PBEsol gives tin telluride nearly the right lattice constant and a sound velocity 13.5 % too high, while PBE, with a stretched cell, is 7.0 % too high.

The measured value, 3200 m/s for longitudinal sound along [110], comes from "An Inelastic X-Ray investigation of the Ferroelectric Transition in SnTe" (2017, arXiv:1703.08451). It is the slope of an acoustic phonon branch in a crystal with tin vacancies and about $3.2\times10^{20}$ holes per cm³. The paper states neither an error nor a temperature for it, but the authors saw no measurable change in the elastic constants between 300 K and 75 K, where the cubic crystal turns rhombohedral.

For a cubic crystal this velocity follows from three elastic constants and the density:

$$\rho v^2 = \tfrac12\,(C_{11}+C_{12}+2C_{44})$$

VASP computed them for ideal, static, cubic SnTe, each functional at its own relaxed cell. LDA was expected to bind too tightly and come out stiff, PBE to err the other way, and PBEsol, designed for lattice constants, to fall between and nearest. An r2SCAN run was planned but did not finish in time.

| quantity | level | computed | measured | computed − measured | CPU time in min (processor) |
| --- | --- | --- | --- | --- | --- |
| LA sound velocity along [110] (m/s) | LDA | 3706 | 3200 | +506 (+15.8 %) | 17 (EPYC 9R45) |
|  | PBE | 3425 |  | +225 (+7.0 %) | 12 (Xeon 6975P) |
|  | PBEsol | 3632 |  | +432 (+13.5 %) | 29 (Xeon 8488C) |

In the PBE run, `IBRION = 6` with `ISIF = 3` requests the elastic tensor. It is printed in kBar, so the XX–XX entry means $C_{11}$ = 114.7 GPa.

Input:

```
=== INCAR.step1 ===
SYSTEM = SnTe
PREC = Accurate
ENCUT = 600
EDIFF = 1E-8
ISMEAR = 0
SIGMA = 0.03
LREAL = .FALSE.
LASPH = .TRUE.
NELM = 80
ALGO = Normal
ISIF = 3
LWAVE = .FALSE.
LCHARG = .FALSE.
GGA = PE
IBRION = 2
NSW = 40
EDIFFG = -0.002
=== INCAR.step2 ===
SYSTEM = SnTe
PREC = Accurate
ENCUT = 600
EDIFF = 1E-8
ISMEAR = 0
SIGMA = 0.03
LREAL = .FALSE.
LASPH = .TRUE.
NELM = 80
ALGO = Normal
ISIF = 3
LWAVE = .FALSE.
LCHARG = .FALSE.
GGA = PE
IBRION = 6
NFREE = 2
POTIM = 0.015
NSW = 1
=== KPOINTS ===
Automatic mesh
0
G
  10 10 10
  0 0 0
=== POSCAR at the start ===
SnTe
1.0
    0.0000000000      3.2051809016      3.2051809016
    3.2051809016      0.0000000000      3.2051809016
    3.2051809016      3.2051809016      0.0000000000
  Sn              Te
     1     1
Direct
     0.0000000000000000    0.0000000000000000    0.0000000000000000
     0.5000000000000000    0.5000000000000000    0.5000000000000000
=== PAW datasets ===
Sn_d Te (PBE set)
[the cell comes from an earlier relaxation]
```

Run as:

```
cp INCAR.step1 INCAR
mpirun -np 1 vasp_std > vasp.out
cp CONTCAR POSCAR
cp INCAR.step2 INCAR
mpirun -np 1 vasp_std > vasp.out
```

Output ([...] marks what is left out):

```
--- OSZICAR ---
[last line of the first step]
   1 F= -.75650312E+01 E0= -.75649993E+01  d E =-.756503E+01
--- OUTCAR ---
The static configuration has the point symmetry O_h .
 Subroutine INISYM returns: Found 48 space group operations
 Found     47 irreducible k-points:
   k-points           NKPTS =     47   k-points in BZ     NKDIM =     47   number of bands    NBANDS=     14
[...]
 TOTAL ELASTIC MODULI (kBar)
 Direction    XX          YY          ZZ          XY          YZ          ZX
 XX        1146.9059     26.9066     26.9066      0.0000     -0.0000      0.0000
 YY          26.9066   1146.9059     26.9066      0.0000      0.0000      0.0000
 ZZ          26.9066     26.9066   1146.9059     -0.0000     -0.0000      0.0000
 XY           0.0000      0.0000     -0.0000    141.7303     -0.0000      0.0000
 YZ          -0.0000      0.0000     -0.0000     -0.0000    141.7303     -0.0000
 ZX           0.0000      0.0000      0.0000      0.0000     -0.0000    141.7303
[...]
```

It took 12 min of wall time (12 min of CPU time) on 1 MPI rank of Intel Xeon 6975P-C (Granite Rapids), shared host; peak memory 0.65 GiB.

The PBEsol run changes the functional and the cell.

The input, as changes against the previous one (- removed, + added):

```diff
-INCAR.step1: GGA = PE
+INCAR.step1: GGA = PS
-INCAR.step2: GGA = PE
+INCAR.step2: GGA = PS
-POSCAR: 0.00000 3.20518 3.20518
-POSCAR: 3.20518 0.00000 3.20518
-POSCAR: 3.20518 3.20518 0.00000
+POSCAR: 0.00000 3.14484 3.14484
+POSCAR: 3.14484 0.00000 3.14484
+POSCAR: 3.14484 3.14484 0.00000
```

Launched with:

```
cp INCAR.step1 INCAR
mpirun -np 1 vasp_std > vasp.out
cp CONTCAR POSCAR
cp INCAR.step2 INCAR
mpirun -np 1 vasp_std > vasp.out
```

Output ([...] marks what is left out):

```
--- OSZICAR ---
[last line of the first step]
   1 F= -.83393230E+01 E0= -.83393229E+01  d E =-.833932E+01
--- OUTCAR ---
The static configuration has the point symmetry O_h .
 Subroutine INISYM returns: Found 48 space group operations
 Found     47 irreducible k-points:
   k-points           NKPTS =     47   k-points in BZ     NKDIM =     47   number of bands    NBANDS=     14
[...]
 TOTAL ELASTIC MODULI (kBar)
 Direction    XX          YY          ZZ          XY          YZ          ZX
 XX        1368.3520     30.3220     30.3220     -0.0000     -0.0000     -0.0000
 YY          30.3220   1368.3520     30.3220     -0.0000     -0.0000      0.0000
 ZZ          30.3220     30.3220   1368.3520     -0.0000     -0.0000      0.0000
 XY          -0.0000     -0.0000     -0.0000    168.2145      0.0000      0.0000
 YZ          -0.0000     -0.0000     -0.0000      0.0000    168.2145      0.0000
 ZX          -0.0000      0.0000      0.0000      0.0000      0.0000    168.2145
[...]
```

Time: 29 min of wall time (29 min of CPU time) on 1 MPI rank of Intel Xeon Platinum 8488C (Sapphire Rapids), shared host; peak memory 0.62 GiB.

The LDA run also changes the PAW datasets.

The input, as changes against the previous one (- removed, + added):

```diff
-INCAR.step1: GGA = PS
+INCAR.step1: GGA = CA
-INCAR.step2: GGA = PS
+INCAR.step2: GGA = CA
-POSCAR: 0.00000 3.14484 3.14484
-POSCAR: 3.14484 0.00000 3.14484
-POSCAR: 3.14484 3.14484 0.00000
+POSCAR: 0.00000 3.11957 3.11957
+POSCAR: 3.11957 0.00000 3.11957
+POSCAR: 3.11957 3.11957 0.00000
-PAW: Sn_d Te (PBE set)
+PAW: Sn_d Te (LDA set)
```

Command:

```
cp INCAR.step1 INCAR
mpirun -np 1 vasp_std > vasp.out
cp CONTCAR POSCAR
cp INCAR.step2 INCAR
mpirun -np 1 vasp_std > vasp.out
```

Printed output ([...] marks what is left out):

```
--- OSZICAR ---
[last line of the first step]
   1 F= -.88324739E+01 E0= -.88324739E+01  d E =-.883247E+01
--- OUTCAR ---
The static configuration has the point symmetry O_h .
 Subroutine INISYM returns: Found 48 space group operations
 Found     47 irreducible k-points:
   k-points           NKPTS =     47   k-points in BZ     NKDIM =     47   number of bands    NBANDS=     14
[...]
 TOTAL ELASTIC MODULI (kBar)
 Direction    XX          YY          ZZ          XY          YZ          ZX
 XX        1458.8264     35.6904     35.6904     -0.0000      0.0000      0.0000
 YY          35.6904   1458.8264     35.6904      0.0000      0.0000     -0.0000
 ZZ          35.6904     35.6904   1458.8264      0.0000      0.0000      0.0000
 XY          -0.0000      0.0000      0.0000    177.9429      0.0000      0.0000
 YZ           0.0000      0.0000      0.0000      0.0000    177.9429      0.0000
 ZX           0.0000     -0.0000      0.0000      0.0000      0.0000    177.9429
[...]
```

Time: 17 min of wall time (17 min of CPU time) on 1 MPI rank of AMD EPYC 9R45 96, shared host; peak memory 0.54 GiB.

All three velocities are too high. The forecast failed on two counts: PBE is not too soft, and it, not PBEsol, comes nearest. The measurement is probably not to blame. A slope taken over a finite stretch of a flattening branch, at 3 meV resolution, could come out low, but the authors report good agreement with ultrasound. Ultrasonic moduli recalled from handbooks, roughly 110, 2 and 10 GPa for $C_{11}$, $C_{12}$ and $C_{44}$, also give about 3200 m/s, though they may stem from the same data the authors cite; an older ultrasonic set, also as recalled, is somewhat stiffer and would put the velocity a few per cent higher, still below all three runs. The authors report good agreement with DFT as well, without giving a number; of these runs only PBE comes near to bearing that out.

Against the first set of moduli, PBE errs mainly in $C_{44}$ (14.2 GPa); PBEsol and LDA are also far too stiff in $C_{11}$ (137 and 146 GPa). Holes could explain part of this: in theory, their redistribution among the valleys at L under shear lowers $C_{44}$. That cannot be the whole story, since even $C_{44}=0$ would leave PBEsol and LDA above 3200 m/s. Thermal softening of a few per cent in the moduli, and half that in velocity, would also be too small, but these tellurides are strongly anharmonic: in PbTe, as recalled, $C_{11}$ falls by more than a tenth between helium and room temperature. A similar fall in SnTe would cover much of PBE's miss and up to about half of PBEsol's. The authors saw no change between 300 K and 75 K and find support for that in earlier work they cite, which speaks against so large a fall; at their own resolution, though, a shift of a few per cent in velocity could pass unseen, and the effect was not computed.

PBE's lead comes with a reservation. In its relaxed cubic cell the transverse-optic modes at Γ are imaginary, so the static crystal would distort, as the paper's own DFT also found; in PBEsol and LDA they are real. By symmetry these modes do not couple linearly to strain, so the cubic tensor is still defined, but in PBE it describes an unstable structure.

Geometry probably accounts for some of PBE's lead. Against a recalled room-temperature lattice constant of 6.33 Å, PBE is 1.3 % long, PBEsol 0.6 % short and LDA 1.4 % short. Compressing the PBE cell to 6.33 Å should stiffen it and widen its miss; elastic constants from all three functionals at that cell would show by how much.

The narrow gap at L raises another doubt. In PBE alone, `F` and `E0` differ visibly, by 0.03 meV, which suggests partly filled states and a gap comparable to the 0.03 eV smearing. Spin–orbit coupling, absent here, reshapes the same bands. A denser mesh with the coupling included would test both effects, whose sign is unknown.

The tensors also bear on a disagreement within the paper. Its own scalar-relativistic DFT phonons, from 128-atom supercells, suggest nearly isotropic elasticity; the ultrasound data it cites, with a caution about their basis, do not. Here $(C_{11}-C_{12})/2$ is about four times $C_{44}$ at every level, so the two transverse velocities along [110] differ by a factor of two, which favours the ultrasound picture.

The one setting varied on purpose was `GGA`, with the relaxed cell and, for LDA, the datasets that go with it. Going from `CA` to `PE` lowers the velocity by 281 m/s, since the functional sets both the stiffness of the bonds and the cell in which they are strained.
